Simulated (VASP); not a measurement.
# La2AsI2 (P-3m1) in VASP: single point with PBEsol

Aim: the single point of La2AsI2 with PBEsol.

Everything below comes from runs of VASP 6.6.1. Logs are shortened: lines on timing, memory, paths and dates and some standing lists are left out, and cuts for length are marked.

## Step 1: The cell of the first run

Symmetry: P-3m1, No. 164, trigonal system. The conventional cell has a = 4.339 Å, b = 4.339 Å, c = 10.971 Å, α = 90.00°, β = 90.00°, γ = 120.00°. As (site symmetry -3m) has 6 La at 3.00 Å within 4.0 Å. Within 4.5 Å of I (site symmetry 3m) lie 3 La at 3.25 Å and 9 I at 4.32 to 4.34 Å and 3 As at 4.49 Å. Within 4.4 Å of La (site symmetry 3m) lie 3 As at 3.00 Å and 3 I at 3.25 Å and 9 La at 4.14 to 4.34 Å.

## Step 2: Single point, PBEsol

File INCAR:

```
PREC = Accurate
ENCUT = 500
EDIFF = 1E-6
ISMEAR = 0
SIGMA = 0.05
LREAL = F
LASPH = T
NELM = 200
ALGO = Normal
ISIF = 2
LWAVE = F
LCHARG = F
GGA = PS
NBANDS = 28
GGA_COMPAT = F
LMAXMIX = 6
```

File KPOINTS:

```
regular mesh
0
Gamma
  9 9 4
```

File POSCAR:

```
La2AsI2
1.0
    4.3388287591     -0.0000000028      0.0000000000
   -2.1694143771      3.7575359294      0.0000000000
    0.0000000000      0.0000000000     10.9708227824
As I La
1 2 2
Direct
    0.0000000000      0.0000000000      0.0000000000
    0.3333333333      0.6666666667      0.6606098415
    0.6666666667      0.3333333333      0.3393901585
    0.3333333333      0.6666666667      0.1504826685
    0.6666666667      0.3333333333      0.8495173315
```

Potentials or basis: VASP PAW PBE potentials, release 64 (As, I, La).

Launch:

```bash
$ cat potpaw_PBE.64/As/POTCAR potpaw_PBE.64/I/POTCAR potpaw_PBE.64/La/POTCAR > POTCAR
$ mpirun -np 1 vasp_std > vasp.out
```

OUTCAR:

```text
PREC = Accurate
   ENCUT = 500
   EDIFF = 1E-6
   ISMEAR = 0
   LREAL = F
   LASPH = T
   NELM = 200
   ISIF = 2
   GGA = PS

 ion  position               nearest neighbor table
   1  0.000  0.000  0.000-   4 3.00   5 3.00   4 3.00   5 3.00   5 3.00   4 3.00
   2  0.333  0.667  0.661-   5 3.25   5 3.25   5 3.25
   3  0.667  0.333  0.339-   4 3.25   4 3.25   4 3.25
   4  0.333  0.667  0.150-   1 3.00   1 3.00   1 3.00   3 3.25   3 3.25   3 3.25
   5  0.667  0.333  0.850-   1 3.00   1 3.00   1 3.00   2 3.25   2 3.25   2 3.25

  LATTYP: Found a hexagonal cell.
 ALAT       =     4.3388287591
 C/A-ratio  =     2.5285217259

  Lattice vectors:

 A1 = (   4.3388287591,  -0.0000000028,   0.0000000000)
 A2 = (  -2.1694143771,   3.7575359294,   0.0000000000)
 A3 = (   0.0000000000,   0.0000000000,  10.9708227824)

Analysis of symmetry for initial positions (statically):
=====================================================================
 Subroutine PRICEL returns:
 Original cell was already a primitive cell.

 Routine SETGRP: Setting up the symmetry group for a
 hexagonal supercell.

 Subroutine GETGRP returns: Found 12 space group operations
 (whereof 12 operations were pure point group operations)
 out of a pool of 24 trial point group operations.

The static configuration has the point symmetry D_3d.

Analysis of symmetry for dynamics (positions and initial velocities):
=====================================================================
 Subroutine PRICEL returns:
 Original cell was already a primitive cell.

 Routine SETGRP: Setting up the symmetry group for a
 hexagonal supercell.

 Subroutine GETGRP returns: Found 12 space group operations
 (whereof 12 operations were pure point group operations)
 out of a pool of 24 trial point group operations.

The dynamic configuration has the point symmetry D_3d.

 Subroutine INISYM returns: Found 12 space group operations
 (whereof 12 operations are pure point group operations),
 and found     1 'primitive' translations

----------------------------------------------------------------------------------------

                                     Primitive cell

  volume of cell :     178.8607

  direct lattice vectors                    reciprocal lattice vectors
     4.338828759 -0.000000003  0.000000000     0.230476946  0.133065926  0.000000000
    -2.169414377  3.757535929  0.000000000     0.000000000  0.266131853  0.000000000
     0.000000000  0.000000000 10.970822782     0.000000000  0.000000000  0.091150866

  length of vectors
     4.338828759  4.338828759 10.970822782     0.266131853  0.266131853  0.091150866

  position of ions in fractional coordinates (direct lattice)
     0.000000000  0.000000000  0.000000000
     0.333333333  0.666666667  0.660609841
     0.666666667  0.333333333  0.339390159
     0.333333333  0.666666667  0.150482668
     0.666666667  0.333333333  0.849517332

  ion indices of the primitive-cell ions
   primitive index   ion index
                 1           1
                 2           2
                 3           3
                 4           4
                 5           5

----------------------------------------------------------------------------------------

 KPOINTS: regular mesh

Automatic generation of k-mesh.
 Grid dimensions read from file:
 generate k-points for:    9    9    4

 Generating k-lattice:

  Cartesian coordinates                     Fractional coordinates (reciprocal lattice)
     0.025608550  0.014785103  0.000000000     0.111111111  0.000000000  0.000000000
     0.000000000  0.029570206  0.000000000    -0.000000000  0.111111111  0.000000000
     0.000000000  0.000000000  0.022787717     0.000000000  0.000000000  0.250000000

  Length of vectors
     0.029570206  0.029570206  0.022787717

  Shift w.r.t. Gamma in fractional coordinates (k-lattice)
     0.000000000  0.000000000  0.000000000

 Subroutine IBZKPT returns following result:
 ===========================================

 Found     43 irreducible k-points:

 Following reciprocal coordinates:
            Coordinates               Weight
  0.000000  0.000000  0.000000      1.000000
  0.111111  0.000000  0.000000      6.000000
  0.222222  0.000000  0.000000      6.000000
  0.333333  0.000000  0.000000      6.000000
  0.444444  0.000000  0.000000      6.000000
  0.111111  0.111111  0.000000      6.000000
[... 16 lines left out ...]
  0.222222  0.111111  0.250000     12.000000
 -0.111111  0.333333  0.250000     12.000000
 [... further k-points ...]
   k-points           NKPTS =     43   k-points in BZ     NKDIM =     43   number of bands    NBANDS=     28
   number of dos      NEDOS =    301   number of ions     NIONS =      5
   total plane-waves  NPLWV =  81920
   dimension x,y,z NGX =    32 NGY =   32 NGZ =   80
   dimension x,y,z NGXF=    64 NGYF=   64 NGZF=  160
   ions per type =               1   2   2
   NGX,Y,Z   is equivalent  to a cutoff of  12.26, 12.26, 12.12 a.u.
   NGXF,Y,Z  is equivalent  to a cutoff of  24.52, 24.52, 24.25 a.u.
 SYSTEM =  unknown system
   PREC   = accura    normal or accurate (medium, high low for compatibility)
   ISTART =      0    job   : 0-new  1-cont  2-samecut
   ICHARG =      2    charge: 1-file 2-atom 10-const
   ISPIN  =      1    spin polarized calculation?
   LNONCOLLINEAR =      F non collinear calculations
   LSORBIT =      F    spin-orbit coupling
   LASPH  =      T    aspherical Exc in radial PAW
   ENCUT  =  500.0 eV  36.75 Ry    6.06 a.u.   7.91  7.91 20.00*2*pi/ulx,y,z
   NELM   =    200;   NELMIN=  2; NELMDL= -5     # of ELM steps
   EDIFF  = 0.1E-05   stopping-criterion for ELM
   LREAL  =      F    real-space projection
   EDIFFG = 0.1E-04   stopping-criterion for IOM
   NSW    =      0    number of steps for IOM
   IBRION =     -1    ionic relax: 0-MD 1-quasi-New 2-CG
   NFREE  =      0    steps in history (QN), initial steepest desc. (CG)
   ISIF   =      2    stress and relaxation
   ISYM   =      2    0-nonsym 1-usesym 2-fastsym
   POTIM  = 0.5000    time-step for ionic-motion
   TEBEG  =    0.0;   TEEND  =   0.0 temperature during run
   PSTRESS=    0.0 pullay stress
   NELECT =      41.0000    total number of electrons
   NUPDOWN=      -1.0000    fix difference up-down
   EMIN   =  10.00;   EMAX   =-10.00  energy-range for DOS
   EFERMI =   0.00;   METHOD = LEGACY
   ISMEAR =     0;   SIGMA  =   0.05  broadening in eV -4-tet -1-fermi 0-gaus
   EFERMI_NEDOS =   21; number of points for ismear=-14 and -15
   IALGO  =     38    algorithm
   IMIX   =      4    mixing-type and parameters
     AMIX     =   0.40;   BMIX     =  1.00
     AMIX_MAG =   1.60;   BMIX_MAG =  1.00
  volume/ion in A,a.u.               =      35.77       241.40
  Fermi-wavevector in a.u.,A,eV,Ry     =   1.001916  1.893346 13.658004  1.003835
  Thomas-Fermi vector in A             =   2.134369
   LORBIT       =      0    0 simple, 1 ext, 2 COOP (PROOUT), +10 PAW based schemes
   GGA     = PS    functional components
   LHFCALC =     F    Hartree Fock is set to
   AEXX    =    0.0000 exact exchange contribution
   IVDW    =     0    specifies the selected vdW correction
   LEPSILON=     F    determine dielectric tensor
   LRPA    =     F    only Hartree local field effects (RPA)
 non-spin polarized calculation
 Gauss-broadening in eV      SIGMA  =   0.05
  energy-cutoff  :      500.00
  volume of cell :      178.86
 maximum number of plane-waves:      4578
   NGX = 15   NGY = 15   NGZ = 41

 number of electron      41.0000002 magnetization

 Free energy of the ion-electron system (eV)
  ---------------------------------------------------
  ext. energy  EPLUGINS =         0.00000000
  ---------------------------------------------------
  free energy    TOTEN  =       -27.16498493 eV

  energy without entropy =      -27.16126212  energy(sigma->0) =      -27.16312353

 E-fermi :   5.8171     XC(G=0):  -8.9407

 val. band max:        5.7997987987   @ k =  -0.0000   0.2222   0.2500
 cond. band min:       5.8177910057   @ k =   0.2222   0.0000   0.0000
 fundamental gap:      0.0179922070
 Fermi energy:         5.8170839133

 k-point     1 :       0.0000    0.0000    0.0000
  band No.  band energies     occupation
      1     -27.1672      2.00000
      2     -27.1331      2.00000
      3     -11.3285      2.00000
      4     -10.9300      2.00000
      5     -10.7748      2.00000
      6     -10.7748      2.00000
[... 20 lines left out ...]
     27       7.5482      0.00000
     28       7.5807      0.00000

 k-point     2 :       0.1111    0.0000    0.0000
  band No.  band energies     occupation
      1     -27.1631      2.00000
      2     -27.1309      2.00000
      3     -11.2991      2.00000
      4     -10.9501      2.00000
      5     -10.8164      2.00000
      6     -10.7930      2.00000
[... 20 lines left out ...]
     27       7.5493      0.00000
     28       7.5814      0.00000

 k-point     3 :       0.2222    0.0000    0.0000
  band No.  band energies     occupation
      1     -27.1526      2.00000
      2     -27.1255      2.00000
      3     -11.2299      2.00000
      4     -11.0507      2.00000
      5     -10.9441      2.00000
      6     -10.8321      2.00000
[... 20 lines left out ...]
     27       7.5440      0.00000
     28       7.6120      0.00000

 k-point     4 :       0.3333    0.0000    0.0000
  band No.  band energies     occupation
      1     -27.1397      2.00000
      2     -27.1201      2.00000
      3     -11.2579      2.00000
      4     -11.1221      2.00000
      5     -11.0266      2.00000
      6     -10.8720      2.00000
[... 578 lines left out ...]
     27       7.5599      0.00000
     28       7.5885      0.00000

 k-point    23 :       0.2222    0.1111    0.2500
  band No.  band energies     occupation
      1     -27.1441      2.00000
      2     -27.1217      2.00000
      3     -11.2054      2.00000
      4     -11.1044      2.00000
      5     -11.0202      2.00000
      6     -10.8672      2.00000
[... 20 lines left out ...]
     27       7.5640      0.00000
     28       7.6100      0.00000

 k-point    24 :      -0.1111    0.3333    0.2500
  band No.  band energies     occupation
      1     -27.1441      2.00000
      2     -27.1217      2.00000
      3     -11.2058      2.00000
      4     -11.1032      2.00000
      5     -11.0210      2.00000
      6     -10.8671      2.00000
[... 20 lines left out ...]
     27       7.5665      0.00000
     28       7.6013      0.00000

 [... further k-points ...]

------------------------ aborting loop because EDIFF is reached ----------------------------------------

  FORCE on cell =-STRESS in cart. coord.  units (eV):
  Direction    XX          YY          ZZ          XY          YZ          ZX
  --------------------------------------------------------------------------------------
  -------------------------------------------------------------------------------------
  Total        0.0013777      0.0013777      0.0107591      0.0000000      0.0000000     -0.0000000
  in kB        0.0123410      0.0123410      0.0963762      0.0000000      0.0000000     -0.0000000
  external PRESSURE =       0.0403528 kB  Pullay stress =       0.0000000 kB

 VOLUME and BASIS-vectors are now :
 -----------------------------------------------------------------------------
  energy-cutoff  :      500.00
  volume of cell :      178.86
      direct lattice vectors                 reciprocal lattice vectors
     4.338828759 -0.000000003  0.000000000     0.230476946  0.133065926  0.000000000
    -2.169414377  3.757535929  0.000000000     0.000000000  0.266131853  0.000000000
     0.000000000  0.000000000 10.970822782     0.000000000  0.000000000  0.091150866

 POSITION                                       TOTAL-FORCE (eV/Angst)
 -----------------------------------------------------------------------------------
      0.00000      0.00000      0.00000         0.000000      0.000000      0.000000
      0.00000      2.50502      7.24743         0.000000      0.000000     -0.000046
      2.16941      1.25251      3.72339         0.000000      0.000000      0.000046
      0.00000      2.50502      1.65092        -0.000000      0.000000      0.006384
      2.16941      1.25251      9.31990         0.000000     -0.000000     -0.006384
 -----------------------------------------------------------------------------------
    total drift:                                0.000000      0.000000      0.000000

  FREE ENERGIE OF THE ION-ELECTRON SYSTEM (eV)
  ---------------------------------------------------
  free  energy   TOTEN  =       -27.1649849329 eV

  energy  without entropy=      -27.1612621200  energy(sigma->0) =      -27.16312353
```

It used 310 s of CPU time on 1 thread of Intel Xeon 8481C, on a shared host.

Results:

```yaml
Free_energy: -27.1650 eV
Pressure: 0.0 GPa
Largest_force: 0.006 eV/Å
Band_gap_on_the_k_mesh: zero (an odd number of electrons rules out a gap without spin polarisation)
```

Forces in eV/Å, atoms in the order of the input:
```
As   0.000  0.000  0.000
I    0.000  0.000  0.000
I    0.000  0.000  0.000
La   0.000  0.000  0.006
La   0.000  0.000 -0.006
```

Caveat: the PAW data sets were made with another functional, which shifts forces and pressure a little; spin-orbit coupling is left out, which moves the levels of the heavy elements; an odd number of electrons without spin polarisation forces a metal; a magnetic or distorted state may lie lower.
